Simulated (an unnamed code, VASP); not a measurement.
# NaF in two plane-wave programs, part 2 of 2

Wanted: the spread between two codes on one cell, functional and k mesh. The cell is taken from a series of runs on this material, whose earlier steps may have relaxed, scaled, displaced or heated it; both programs get it as it stands.

VASP 6.6.1 and the unnamed code.

So far: Set-up; VASP: relaxation of cell and atoms, r2SCAN with rVV10.

## Step 3: unnamed code: relaxation of cell and atoms, r2SCAN with rVV10

Level of this step: the unnamed code beside VASP: Kohn-Sham DFT, plane waves, r2SCAN with rVV10 (unnamed code).

The unnamed code runs on its default PAW (the set named soft_2) files.

The same cell, functional, mesh and smearing now go to the unnamed code, which takes its cutoff from its data sets.

File input.yaml:

```yaml
crystal:
  lattice:
    - [0.0, 2.31955, 2.31955]
    - [2.31955, 0.0, 2.31955]
    - [2.31955, 2.31955, 0.0]
  atoms:
    - { symbol: Na, position: [0.0, 0.0, 0.0] }
    - { symbol: F, position: [0.5, 0.5, 0.5] }
kpoints:
  mp_grid: { grid: [10, 10, 10] }
scf:
  occupations: { method: fermi_dirac, width: 0.05 }
hamiltonian:
  xc: r2scan
  pseudopotentials: { kind: paw }
  dispersion: rvv10
relax:
  f_tol: 0.01
  max_steps: 60
  cell: { stress_tol: 0.02 }
output:
  forces: true
  stress: true
```

Launch:

```
dft run input.yaml --threads 4 --pin off --max-ram 8192MiB --backend cpu --events-out ev --progress --plain --runs-dir out
```

Numbers of over 12 decimals in the logs are rounded to 6 here.

The log of the run:

```text
Engine: dft, aarch64-unknown-linux-gnu
Pseudopotentials: kind: paw
Pseudopotential: Na, paw, valence charge 9, recommended cutoff 500 eV (meta_gga), Na.paw
Pseudopotential: F, paw, valence charge 7, recommended cutoff 500 eV (meta_gga), F.paw
Functional definition: r2SCAN+rVV10
  parameter k0 = 0.174
  parameter k1 = 0.065
  parameter a1 = 4.9479
  exchange = r2scan_x(k0 = k0, k1 = k1, a1 = a1)
  correlation = r2scan_c + rvv10(11.95, 0.0093)
Crystal: 2 atoms, lattice volume = 24.960 Å³
Basis set: ecut = 500 eV, 609 PW (Γ), exchange–correlation on 108×108×108 points (64 copies of the dense FFT grid, shifted against one another)
Bands: 12, of which v1, the nominal top of the filled ones, is band 8 counted from 1 (7 counted from 0)
Symmetry: 48 space group operations
Space group: Fm-3m (ITA 225), of the structure as read, at distance tolerance 2.9e-5 Å
k-points: 47 of 1000
Non-local potential: Na, projectors of the file, l = 0: 3, l = 1: 2, l = 2: 1
Non-local potential: F, projectors of the file, l = 0: 2, l = 1: 2, l = 2: 1
PAW form: soft (Blöchl's): semilocal exchange-correlation on the pseudo side does not see the compensation charge
rVV10 density: all electrons in the spheres
PAW frozen core: Na, regenerated for the run's functional (the file was generated under x = pbe(κ = 0.804, μ = 0.219515), c = pbe(β = 0.066725))
PAW frozen core: F, regenerated for the run's functional (the file was generated under x = pbe(κ = 0.804, μ = 0.219515), c = pbe(β = 0.066725))
PAW one-centre angular grid: Na, 302 points (default); XC on 339 of its mesh's 2595 points in the sphere
PAW one-centre angular grid: F, 302 points (default); XC on 160 Gauss nodes
Initial density: superposition of atomic densities (neutral atoms: chi_scale 0, normalization atom), corrected by the library's trained network
Initial wavefunctions: pseudopotential atomic-orbital guess
Functional: x = r2scan, c = r2scan + rvv10(b = 11.95, C = 0.0093); τ floored in thin density (d = 2e-4 eV/Å³)
SCF iter   1: F=—  HF=-2300.564043 eV  |F-HF|=—  |Δ(HF+E_count)|=         —  Δρ=8.64e-3  dr2=1.03e-2  dr2_τ=2.50e-2  ethr=1.77e-3  ⟨swp⟩=5.4  Hψ=3272  notcnv=0
preconditioner: auto → none  [insulator: Δε(μ)=7.230 eV  Ē_g=28.032 eV  σ=0.050 eV  W_gap=1.00  n_scr=8 (ndim 8)  ℏωp=27.8 eV  f_vac=0.121  D(μ)=0.00/eV (n_scr^D=0)  ε∞_Penn≈2.0]
SCF iter   2: F=—  HF=-2300.597851 eV  |F-HF|=—  |Δ(HF+E_count)|=   3.38e-2  Δρ=3.19e-3  dr2=6.40e-4  dr2_τ=3.61e-4  ethr=6.42e-5  ⟨swp⟩=2.8  Hψ=1569  notcnv=0
SCF iter   3: F=—  HF=-2300.598033 eV  |F-HF|=—  |Δ(HF+E_count)|=   1.82e-4  Δρ=9.57e-4  dr2=1.68e-4  dr2_τ=3.09e-5  ethr=4.00e-6  ⟨swp⟩=2.5  Hψ=1089  notcnv=0
SCF iter   4: F=—  HF=-2300.598018 eV  |F-HF|=—  |Δ(HF+E_count)|=   1.56e-5  Δρ=4.90e-4  dr2=1.43e-5  dr2_τ=5.05e-6  ethr=1.05e-6  ⟨swp⟩=2.1  Hψ=697  notcnv=0
SCF iter   5: F=—  HF=-2300.598022 eV  |F-HF|=—  |Δ(HF+E_count)|=   4.54e-6  Δρ=4.11e-5  dr2=7.28e-8  dr2_τ=6.14e-8  ethr=8.91e-8  ⟨swp⟩=2.9  Hψ=925  notcnv=0
SCF iter   6: F=-2300.598022 eV  HF=-2300.598022 eV  |F-HF|=1.96e-9  |Δ(HF+E_count)|=   1.99e-7  Δρ=5.35e-6  dr2=3.05e-9  dr2_τ=5.09e-10  ethr=4.55e-10  ⟨swp⟩=2.0  Hψ=1999  notcnv=0
SCF 1 converged in 6 iterations: F = -2300.598022 eV  dr2 = 3.05e-9
  greatest PAW one-centre occupation: 1.000 electrons in one spin orbital (limit 2), on the Na atom at site 0 (counted from 0), in its partial waves of l = 0
relax step   1: F+E_penalty+E_count = -2300.59802224 eV  Δ(F+E_penalty+E_count) = +0.000e0 eV  max|allowed force component| = 1.405e-29 eV/Å  Δτ_max = 0.0000 Å  P = -2.270 GPa  Ω = 24.960 Å³  (6 SCF iters, dr2 threshold 1.00e-7 eV, accepted)
[...]
relax step   4: F+E_penalty+E_count = -2300.60663403 eV  Δ(F+E_penalty+E_count) = +6.159e-6 eV  max|allowed force component| = 8.940e-30 eV/Å  Δτ_max = 0.0000 Å  P = +0.002 GPa  Ω = 23.871 Å³  energy of the carried Pulay correction = +5.707e-4 eV  (4 SCF iters, dr2 threshold 4.95e-8 eV, accepted)
[...]
relax step   5: F+E_penalty+E_count = -2300.60599148 eV  Δ(F+E_penalty+E_count) = +6.425e-4 eV  max|allowed force component| = 1.063e-29 eV/Å  Δτ_max = 0.0000 Å  P = +0.021 GPa  Ω = 23.871 Å³  stress off target by 2.13e-2 GPa  SCF on the basis re-selected at this cell (its energy is not comparable with the rows above)  (6 SCF iters)
[...]
relax step   6: F+E_penalty+E_count = -2300.60598728 eV  Δ(F+E_penalty+E_count) = +4.208e-6 eV  max|allowed force component| = 5.535e-29 eV/Å  Δτ_max = 0.0000 Å  P = +0.000 GPa  Ω = 23.880 Å³  energy of the carried Pulay correction = -4.808e-6 eV  (4 SCF iters, dr2 threshold 1.14e-9 eV, accepted)
[...]
relax step   7: F+E_penalty+E_count = -2300.60598728 eV  Δ(F+E_penalty+E_count) = -2.422e-9 eV  max|allowed force component| = 5.167e-29 eV/Å  Δτ_max = 0.0000 Å  P = +0.000 GPa  Ω = 23.880 Å³  stress off target by 2.94e-4 GPa  SCF on the basis re-selected at this cell (its energy is not comparable with the rows above)  (4 SCF iters)
basis re-selected at this cell: Δ(F+E_penalty+E_count) = -2.422e-9 eV, ΔP = -0.000 GPa vs the last step (what re-selecting the basis moved, of the pressure what is left beyond the Pulay correction that the steps carried, after the strain that the cell walked since its last selection, with what the two solves' SCF thresholds leave and, on support functions, any second-order correction that the steps lacked; it is no m [...]
SCF converged after 4 iterations
Free energy (F): -2300.605987 eV
Harris-Foulkes:  -2300.605987 eV  (|F-HF|=0.00e0)
Internal energy: -2300.605987 eV  (E = F + TS)
E sigma→0 (E₀):  -2300.605987 eV
Fermi energy:    4.418702 eV
--- Per-component energies (eV) ---
  E_band       = -246.755856
  E_kinetic    = 330.979651
  E_local      = -1670.881729  (includes V_loc(G=0)·N_el)
  E_nonlocal   = 188.825183
  E_hartree    = 592.869270
  E_xc         = -116.653355
  E_vxc        = -173.071507  (∫ρ·V_xc dr)
  E_paw        = -470.655866  (= ΣΔE_a)
  E_vpaw       = -122.028309  (= ΣTr[D̂ρ^β])
  E_aug_tail   = 0.000697  (compensation charges beyond the density's cutoff)
  E_vtau       = 13.681621  (kinetic-family band-sum trace: ∫τ·v_τ [+ j·A + Jᵃ·Aᵃ] dr)
  E_ewald      = -1155.032180
  E_core_change = -0.057659  (= ΣΔE_core)
  E_smearing   = -0.000000  (= −TS)
  E_closure    = 0.000000  (closes the sum)
  Σ components = -2300.605987   (vs F -2300.605987, Δ=0.00e0)
--- Forces (eV/Å), atoms counted from 1 ---
  atom   1  Na    -0.00000000     0.00000000     0.00000000
  atom   2  F      0.00000000     0.00000000     0.00000000
  max |Σ_I F_I| component: 9.86e-29 eV/Å
--- Stress (GPa, compression-positive) ---
        0.000294      -0.000000      -0.000000
       -0.000000       0.000294      -0.000000
       -0.000000      -0.000000       0.000294
  P = ⅓ Tr σ = 0.0003 GPa (0.003 kbar)
--- Relaxed structure (5 steps of the walk, 5 accepted, 2 SCFs on fresh bases) ---
  F+E_penalty+E_count = -2300.60598728 eV   max|allowed force component| = 5.167e-29 eV/Å   (the final SCF, on the basis selected at the relaxed cell)
  cell:  # Å, volume = 23.8801 Å³
    - [0, 2.285610, 2.285610]
    - [2.285610, 0, 2.285610]
    - [2.285610, 2.285610, 0]
  atoms:
    - { symbol: Na, position: [0, 0, 0] }
    - { symbol: F, position: [0.500000, 0.500000, 0.500000] }
```

The job ended after 5.6 s (4 threads of Arm Neoverse V1, shared host; peak memory 0.37 GiB).

Reading the cycles: dr2 is the Hartree energy of the density residual (eV), the measure of convergence; HF is the Harris–Foulkes estimate of the energy, which meets the free energy F at convergence.

## Step 4: Side by side

Known differences besides the potentials themselves: VASP keeps PBE cores, the unnamed code makes them for the functional; the data sets hold 16 valence electrons in the unnamed code (on its default PAW (the set named soft_2) files) and 14 in VASP; the cutoff is 500 eV in the unnamed code and 600 eV in VASP; the unnamed code adds a Pulay correction to the stress that steers its cell, VASP none. Total energies have different zeros and are not compared.

Both answers:

```csv
quantity,unnamed code,VASP,difference
volume (Å³),23.88,23.53,+1.51 %
"edge a after relaxation, in the typed setting (Å)",3.232,3.216,+0.50 %
```

## Step 5: What came out

```json
{"difference in volume (relaxation of cell and atoms, r2SCAN with rVV10)": "1.5 %"}
```

**Reading.** The difference in volume is 1.5 % (relaxation of cell and atoms, r2SCAN with rVV10), beyond the 1.2 % picked in this series as the mark of a large difference, as far as the stopping tolerances let one tell. The data sets hold unlike numbers of valence electrons (16 in the unnamed code and 14 in VASP), so part of the differences may come from the potentials. What causes the difference of the relaxation of cell and atoms, r2SCAN with rVV10 pair stays open here. How closely two codes agree says nothing of how well the functional describes the real material.

[Lines on the potential files, build, host, timing and source positions are cut from VASP's logs without a mark.]

[Logs are printed without paths, hosts, clocks, repeated set-up lines and the standing remarks that a program may print on its own settings, such as how far it seeks lower states.]

[Hosts, paths, dates, database ids (printed as entryN), source tags and the programs' standing remarks are cut or masked in the printed files.]

[VASP runs that did not converge can be left out without a line of their own.]
